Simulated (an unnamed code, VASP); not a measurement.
LaZn: VASP beside the unnamed code

```
La Zn
1.0
     3.76734    0.00000    0.00000
     0.00000    3.76734    0.00000
     0.00000    0.00000    3.76734
La Zn
1 1
Direct
  0.50000 0.50000 0.50000
  0.00000 0.00000 0.00000
```

Alike in both runs: functional PBE; k mesh 9 × 9 × 9; occupations fermi-dirac, width 0.05 eV; no spin polarisation.

The unnamed code relaxed the structure, and its values are those at the end. VASP's run is a single point on that final structure, the one shown.

|  | VASP | unnamed code |
| --- | --- | --- |
| version | VASP 6.6.1 | unnamed code |
| potentials or method | VASP PAW PBE potentials, release 64 (La, Zn), cutoff 520 eV | all-electron LAPW, scalar-relativistic |

|  | VASP | unnamed code | unnamed code less VASP |
| --- | --- | --- | --- |
| pressure (GPa) | 0.0 | 0.0 | +0.01 |

The unnamed code ran all-electron here, so the differences hold the error of VASP's frozen core and of both bases.

The runs have no spin-orbit coupling, so splittings on La are missing.

Run times:

- unnamed code: 35 s of wall time on 1 thread of an Arm Neoverse V1, started by `dft run input.yaml --threads 1 --pin off --max-ram 2048MiB --backend cpu --events-out ev --progress --plain --runs-dir out`.

Each time is that of a single run on a host shared with other jobs, which can slow it. The unnamed code's time covers its whole relaxation, of 5 steps. The unnamed code was a development build.
